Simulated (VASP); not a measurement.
# LuSi2Ru2 (I4/mmm) in VASP: single point with r2SCAN

Aim: the single point of LuSi2Ru2 with r2SCAN.

All numbers are computed with VASP 6.6.1; they aren't measurements. Logs are shortened: lines on timing, memory, paths and dates and some standing lists are left out, and cuts for length are marked.

## 1. The cell of the first run

It takes space group I4/mmm (No. 139, tetragonal). The conventional cell has a = 4.178 Å, b = 4.178 Å, c = 9.512 Å, α = 90.00°, β = 90.00°, γ = 90.00°. Lu (site symmetry 4/mmm) has 8 Ru at 3.17 Å and 10 Si at 3.17 to 3.60 Å and 4 Lu at 4.18 Å within 4.2 Å. Si (site symmetry 4mm) has 1 Si at 2.32 Å and 4 Ru at 2.42 Å and 4 Lu at 3.17 Å within 3.2 Å. Within 3.2 Å of Ru (site symmetry -4m2) lie 4 Si at 2.42 Å and 4 Ru at 2.95 Å and 4 Lu at 3.17 Å.

## 2. Single point, r2SCAN

Contents of POSCAR:

```
LuSi2Ru2
1.0
    0.0000000000      4.1775310000      0.0000000000
    4.1775310000      0.0000000000      0.0000000000
    2.0887650000      2.0887650000     -4.7560740000
Lu Si Ru
1 2 2
Direct
    0.0000000000      0.0000000000      0.0000000000
    0.3780000000      0.3780000000      0.2440000000
    0.6220000000      0.6220000000      0.7560000000
    0.7500000000      0.2500000000      0.5000000000
    0.2500000000      0.7500000000      0.5000000000
```

Contents of INCAR.step1:

```
SYSTEM = LuSi2Ru2
ALGO = Normal
EDIFF = 1E-4
ENCUT = 520
GGA = PE
ISMEAR = 1
LASPH = .True.
LCHARG = .False.
LREAL = .False.
LWAVE = .True.
NBANDS = 38
NELM = 100
PREC = Accurate
SIGMA = 0.0643
```

Contents of INCAR.step2:

```
SYSTEM = LuSi2Ru2
ALGO = Normal
EDIFF = 1E-6
ENCUT = 520
ISIF = 2
ISMEAR = 1
ISTART = 1
LASPH = .True.
LCHARG = .False.
LMIXTAU = .True.
LREAL = .False.
LWAVE = .False.
METAGGA = R2SCAN
NBANDS = 38
NELM = 100
PREC = Accurate
SIGMA = 0.0643
```

Contents of KPOINTS:

```
k-points
0
Gamma
  7 7 7
  0 0 0
```

Potentials or basis: VASP PAW PBE potentials, release 64 (Lu, Si, Ru_pv).

Run with:

```console
> cat potpaw_PBE.64/Lu/POTCAR potpaw_PBE.64/Si/POTCAR potpaw_PBE.64/Ru_pv/POTCAR > POTCAR
> cp INCAR.step1 INCAR
> mpirun -np 1 vasp_std > vasp.out
> cp INCAR.step2 INCAR
> mpirun -np 1 vasp_std > vasp.out
```

OUTCAR:

```text
SYSTEM = LuSi2Ru2
   EDIFF = 1E-6
   ENCUT = 520
   ISIF = 2
   ISMEAR = 1
   ISTART = 1
   LASPH = .True.
   LREAL = .False.
   METAGGA = R2SCAN
   NELM = 100
   PREC = Accurate

 ion  position               nearest neighbor table
   1  0.000  0.000  0.000-   4 3.17   5 3.17   4 3.17   5 3.17   4 3.17   5 3.17   4 3.17   5 3.17
                             2 3.17   3 3.17   2 3.17   3 3.17   2 3.17   3 3.17   3 3.17   2 3.17
   2  0.378  0.378  0.244-   3 2.32   4 2.42   5 2.42   5 2.42   4 2.42   1 3.17   1 3.17   1 3.17
                             1 3.17
   3  0.622  0.622  0.756-   2 2.32   4 2.42   5 2.42   4 2.42   5 2.42   1 3.17   1 3.17   1 3.17
                             1 3.17
   4  0.750  0.250  0.500-   2 2.42   3 2.42   2 2.42   3 2.42   5 2.95   5 2.95   5 2.95   5 2.95
                             1 3.17   1 3.17   1 3.17   1 3.17
   5  0.250  0.750  0.500-   2 2.42   3 2.42   2 2.42   3 2.42   4 2.95   4 2.95   4 2.95   4 2.95
                             1 3.17   1 3.17   1 3.17   1 3.17

  LATTYP: Found a body centered tetragonal cell.
 ALAT       =     4.1775310000
 C/A-ratio  =     2.2769784353

  Lattice vectors:

 A1 = (  -2.0887650000,   2.0887660000,   4.7560740000)
 A2 = (   2.0887660000,  -2.0887650000,   4.7560740000)
 A3 = (   2.0887650000,   2.0887650000,  -4.7560740000)

Analysis of symmetry for initial positions (statically):
=====================================================================
 Subroutine PRICEL returns:
 Original cell was already a primitive cell.

 Routine SETGRP: Setting up the symmetry group for a
 body centered tetragonal supercell.

 Subroutine GETGRP returns: Found 16 space group operations
 (whereof 16 operations were pure point group operations)
 out of a pool of 16 trial point group operations.

The static configuration has the point symmetry D_4h.

Analysis of symmetry for dynamics (positions and initial velocities):
=====================================================================
 Subroutine PRICEL returns:
 Original cell was already a primitive cell.

 Routine SETGRP: Setting up the symmetry group for a
 body centered tetragonal supercell.

 Subroutine GETGRP returns: Found 16 space group operations
 (whereof 16 operations were pure point group operations)
 out of a pool of 16 trial point group operations.

The dynamic configuration has the point symmetry D_4h.

 Subroutine INISYM returns: Found 16 space group operations
 (whereof 16 operations are pure point group operations),
 and found     1 'primitive' translations

----------------------------------------------------------------------------------------

                                     Primitive cell

  volume of cell :      83.0019

  direct lattice vectors                    reciprocal lattice vectors
     0.000000000  4.177531000  0.000000000     0.000000000  0.239375842  0.105128701
     4.177531000  0.000000000  0.000000000     0.239375842  0.000000000  0.105128701
     2.088765000  2.088765000 -4.756074000     0.000000000  0.000000000 -0.210257452

  length of vectors
     4.177531000  4.177531000  5.598760429     0.261443756  0.261443756  0.210257452

  position of ions in fractional coordinates (direct lattice)
     0.000000000  0.000000000  0.000000000
     0.378000000  0.378000000  0.244000000
     0.622000000  0.622000000  0.756000000
     0.750000000  0.250000000  0.500000000
     0.250000000  0.750000000  0.500000000

  ion indices of the primitive-cell ions
   primitive index   ion index
                 1           1
                 2           2
                 3           3
                 4           4
                 5           5

----------------------------------------------------------------------------------------

 KPOINTS: k-points

Automatic generation of k-mesh.
 Grid dimensions read from file:
 generate k-points for:    7    7    7

 Generating k-lattice:

  Cartesian coordinates                     Fractional coordinates (reciprocal lattice)
     0.000000000  0.034196549  0.015018386     0.142857143  0.000000000  0.000000000
     0.034196549  0.000000000  0.015018386     0.000000000  0.142857143  0.000000000
     0.000000000  0.000000000 -0.030036779     0.000000000  0.000000000  0.142857143

  Length of vectors
     0.037349108  0.037349108  0.030036779

  Shift w.r.t. Gamma in fractional coordinates (k-lattice)
     0.000000000  0.000000000  0.000000000

 Subroutine IBZKPT returns following result:
 ===========================================

 Found     40 irreducible k-points:

 Following reciprocal coordinates:
            Coordinates               Weight
  0.000000  0.000000  0.000000      1.000000
  0.142857  0.000000  0.000000      8.000000
  0.285714  0.000000  0.000000      8.000000
  0.428571  0.000000  0.000000      8.000000
  0.142857  0.142857  0.000000      8.000000
  0.285714  0.142857  0.000000     16.000000
[... 16 lines left out ...]
  0.285714  0.285714  0.142857      8.000000
  0.428571  0.285714  0.142857     16.000000
 [... further k-points ...]
   k-points           NKPTS =     40   k-points in BZ     NKDIM =     40   number of bands    NBANDS=     38
   number of dos      NEDOS =    301   number of ions     NIONS =      5
   total plane-waves  NPLWV =  43008
   dimension x,y,z NGX =    32 NGY =   32 NGZ =   42
   dimension x,y,z NGXF=    64 NGYF=   64 NGZF=   84
   ions per type =               1   2   2
   NGX,Y,Z   is equivalent  to a cutoff of  12.73, 12.73, 12.47 a.u.
   NGXF,Y,Z  is equivalent  to a cutoff of  25.47, 25.47, 24.94 a.u.
 SYSTEM =  LuSi2Ru2
   PREC   = accura    normal or accurate (medium, high low for compatibility)
   ISTART =      1    job   : 0-new  1-cont  2-samecut
   ICHARG =      0    charge: 1-file 2-atom 10-const
   ISPIN  =      1    spin polarized calculation?
   LNONCOLLINEAR =      F non collinear calculations
   LSORBIT =      F    spin-orbit coupling
   LASPH  =      T    aspherical Exc in radial PAW
   ENCUT  =  520.0 eV  38.22 Ry    6.18 a.u.   7.77  7.77 10.41*2*pi/ulx,y,z
   NELM   =    100;   NELMIN=  2; NELMDL=  0     # of ELM steps
   EDIFF  = 0.1E-05   stopping-criterion for ELM
   LREAL  =      F    real-space projection
   EDIFFG = 0.1E-04   stopping-criterion for IOM
   NSW    =      0    number of steps for IOM
   IBRION =     -1    ionic relax: 0-MD 1-quasi-New 2-CG
   NFREE  =      0    steps in history (QN), initial steepest desc. (CG)
   ISIF   =      2    stress and relaxation
   ISYM   =      2    0-nonsym 1-usesym 2-fastsym
   POTIM  = 0.5000    time-step for ionic-motion
   TEBEG  =    0.0;   TEEND  =   0.0 temperature during run
   PSTRESS=    0.0 pullay stress
   NELECT =      61.0000    total number of electrons
   NUPDOWN=      -1.0000    fix difference up-down
   EMIN   =  10.00;   EMAX   =-10.00  energy-range for DOS
   EFERMI =   0.00;   METHOD = LEGACY
   ISMEAR =     1;   SIGMA  =   0.06  broadening in eV -4-tet -1-fermi 0-gaus
   EFERMI_NEDOS =   21; number of points for ismear=-14 and -15
   IALGO  =     38    algorithm
   IMIX   =      4    mixing-type and parameters
     AMIX     =   0.40;   BMIX     =  1.00
     AMIX_MAG =   1.60;   BMIX_MAG =  1.00
  volume/ion in A,a.u.               =      16.60       112.02
  Fermi-wavevector in a.u.,A,eV,Ry     =   1.477368  2.791821 29.696310  2.182617
  Thomas-Fermi vector in A             =   2.591781
   LORBIT       =      0    0 simple, 1 ext, 2 COOP (PROOUT), +10 PAW based schemes
   METAGGA = R2SCAN    functional components
   LHFCALC =     F    Hartree Fock is set to
   AEXX    =    0.0000 exact exchange contribution
   IVDW    =     0    specifies the selected vdW correction
   LEPSILON=     F    determine dielectric tensor
   LRPA    =     F    only Hartree local field effects (RPA)
 non-spin polarized calculation
 Methfessel and Paxton  Order N= 1 SIGMA  =   0.06
  energy-cutoff  :      520.00
  volume of cell :       83.00
 maximum number of plane-waves:      2247
   NGX = 15   NGY = 15   NGZ = 21

 number of electron      60.9999998 magnetization

 Free energy of the ion-electron system (eV)
  ---------------------------------------------------
  ext. energy  EPLUGINS =         0.00000000
  ---------------------------------------------------
  free energy    TOTEN  =      -110.92787304 eV

  energy without entropy =     -110.92772177  energy(sigma->0) =     -110.92782262

 E-fermi :   7.8778     XC(G=0): -12.9632

 val. band max:        7.8675799948   @ k =   0.4286   0.4286   0.1429
 cond. band min:       7.9223093528   @ k =   0.0000   0.0000   0.2857
 fundamental gap:      0.0547293580
 Fermi energy:         7.8778090342

 k-point     1 :       0.0000    0.0000    0.0000
  band No.  band energies     occupation
      1     -50.0285      2.00000
      2     -35.6503      2.00000
      3     -35.6503      2.00000
      4     -35.4700      2.00000
      5     -35.4267      2.00000
      6     -35.4267      2.00000
[... 30 lines left out ...]
     37      12.2796      0.00000
     38      12.6182      0.00000

 k-point     2 :       0.1429    0.0000    0.0000
  band No.  band energies     occupation
      1     -50.0284      2.00000
      2     -35.6405      2.00000
      3     -35.6394      2.00000
      4     -35.4671      2.00000
      5     -35.4390      2.00000
      6     -35.4379      2.00000
[... 30 lines left out ...]
     37      12.8548      0.00000
     38      13.1850      0.00000

 k-point     3 :       0.2857    0.0000    0.0000
  band No.  band energies     occupation
      1     -50.0282      2.00000
      2     -35.6122      2.00000
      3     -35.6086      2.00000
      4     -35.4728      2.00000
      5     -35.4692      2.00000
      6     -35.4590      2.00000
[... 30 lines left out ...]
     37      13.4486      0.00000
[... 781 lines left out ...]
 k-point    23 :       0.2857    0.2857    0.1429
  band No.  band energies     occupation
      1     -50.0278      2.00000
      2     -35.6709      2.00000
      3     -35.5848      2.00000
      4     -35.5002      2.00000
      5     -35.4520      2.00000
      6     -35.4307      2.00000
[... 30 lines left out ...]
     37      12.6831      0.00000
     38      13.5481      0.00000

 k-point    24 :       0.4286    0.2857    0.1429
  band No.  band energies     occupation
      1     -50.0276      2.00000
      2     -35.6652      2.00000
      3     -35.6345      2.00000
      4     -35.4517      2.00000
      5     -35.4448      2.00000
      6     -35.4374      2.00000
[... 30 lines left out ...]
     37      12.8212      0.00000
     38      13.3559      0.00000

 [... further k-points ...]

------------------------ aborting loop because EDIFF is reached ----------------------------------------

  FORCE on cell =-STRESS in cart. coord.  units (eV):
  Direction    XX          YY          ZZ          XY          YZ          ZX
  --------------------------------------------------------------------------------------
  -------------------------------------------------------------------------------------
  Total       -4.2339758     -4.2339758     -2.0554594     -0.0000000     -0.0000002     -0.0000002
  in kB      -81.7280225    -81.7280225    -39.6763330     -0.0000000     -0.0000042     -0.0000042
  external PRESSURE =     -67.7107927 kB  Pullay stress =       0.0000000 kB

 VOLUME and BASIS-vectors are now :
 -----------------------------------------------------------------------------
  energy-cutoff  :      520.00
  volume of cell :       83.00
      direct lattice vectors                 reciprocal lattice vectors
     0.000000000  4.177531000  0.000000000     0.000000000  0.239375842  0.105128701
     4.177531000  0.000000000  0.000000000     0.239375842  0.000000000  0.105128701
     2.088765000  2.088765000 -4.756074000     0.000000000  0.000000000 -0.210257452

 POSITION                                       TOTAL-FORCE (eV/Angst)
 -----------------------------------------------------------------------------------
      0.00000      0.00000      0.00000        -0.000000      0.000000      0.000000
      2.08877      2.08877     -1.16048        -0.000000     -0.000000     -1.869841
      4.17753      4.17753     -3.59559         0.000000      0.000000      1.869841
      2.08877      4.17753     -2.37804         0.000000      0.000000      0.000000
      4.17753      2.08877     -2.37804         0.000000     -0.000000      0.000000
 -----------------------------------------------------------------------------------
    total drift:                               -0.000000     -0.000000     -0.000000

  FREE ENERGIE OF THE ION-ELECTRON SYSTEM (eV)
  ---------------------------------------------------
  free  energy   TOTEN  =      -110.9278730424 eV

  energy  without entropy=     -110.9277217670  energy(sigma->0) =     -110.92782262
```

Wall time 5.7 min (1 thread of Intel Xeon Platinum 8488C (Sapphire Rapids), shared host); peak memory 0.3 GiB.

What came out:

* Free energy: -110.9279 eV
* Pressure: -6.8 GPa
* Largest force: 1.870 eV/Å
* Band gap on the k mesh: zero (an odd number of electrons rules out a gap without spin polarisation)

Forces in eV/Å, atoms in the order of the input:
```
Lu   0.000  0.000  0.000
Si   0.000  0.000 -1.870
Si   0.000  0.000  1.870
Ru   0.000  0.000  0.000
Ru   0.000  0.000  0.000
```

Stress tensor (GPa, compression positive):
```
-8.17  0.00  0.00
 0.00 -8.17  0.00
 0.00  0.00 -3.97
```

Levels at points of the mesh, in eV from the Fermi level:
| k point | band 28 | band 29 | band 30 | band 31 | band 32 | band 33 |
| --- | --- | --- | --- | --- | --- | --- |
| (0.00, 0.00, 0.00) | -0.73 | -0.17 | -0.17 | -0.05 | 0.28 | 1.71 |

Caveat: the cell stands under tension; the PAW data sets were made with another functional, which shifts forces and pressure a little; spin-orbit coupling is left out, which moves the levels of the heavy elements.
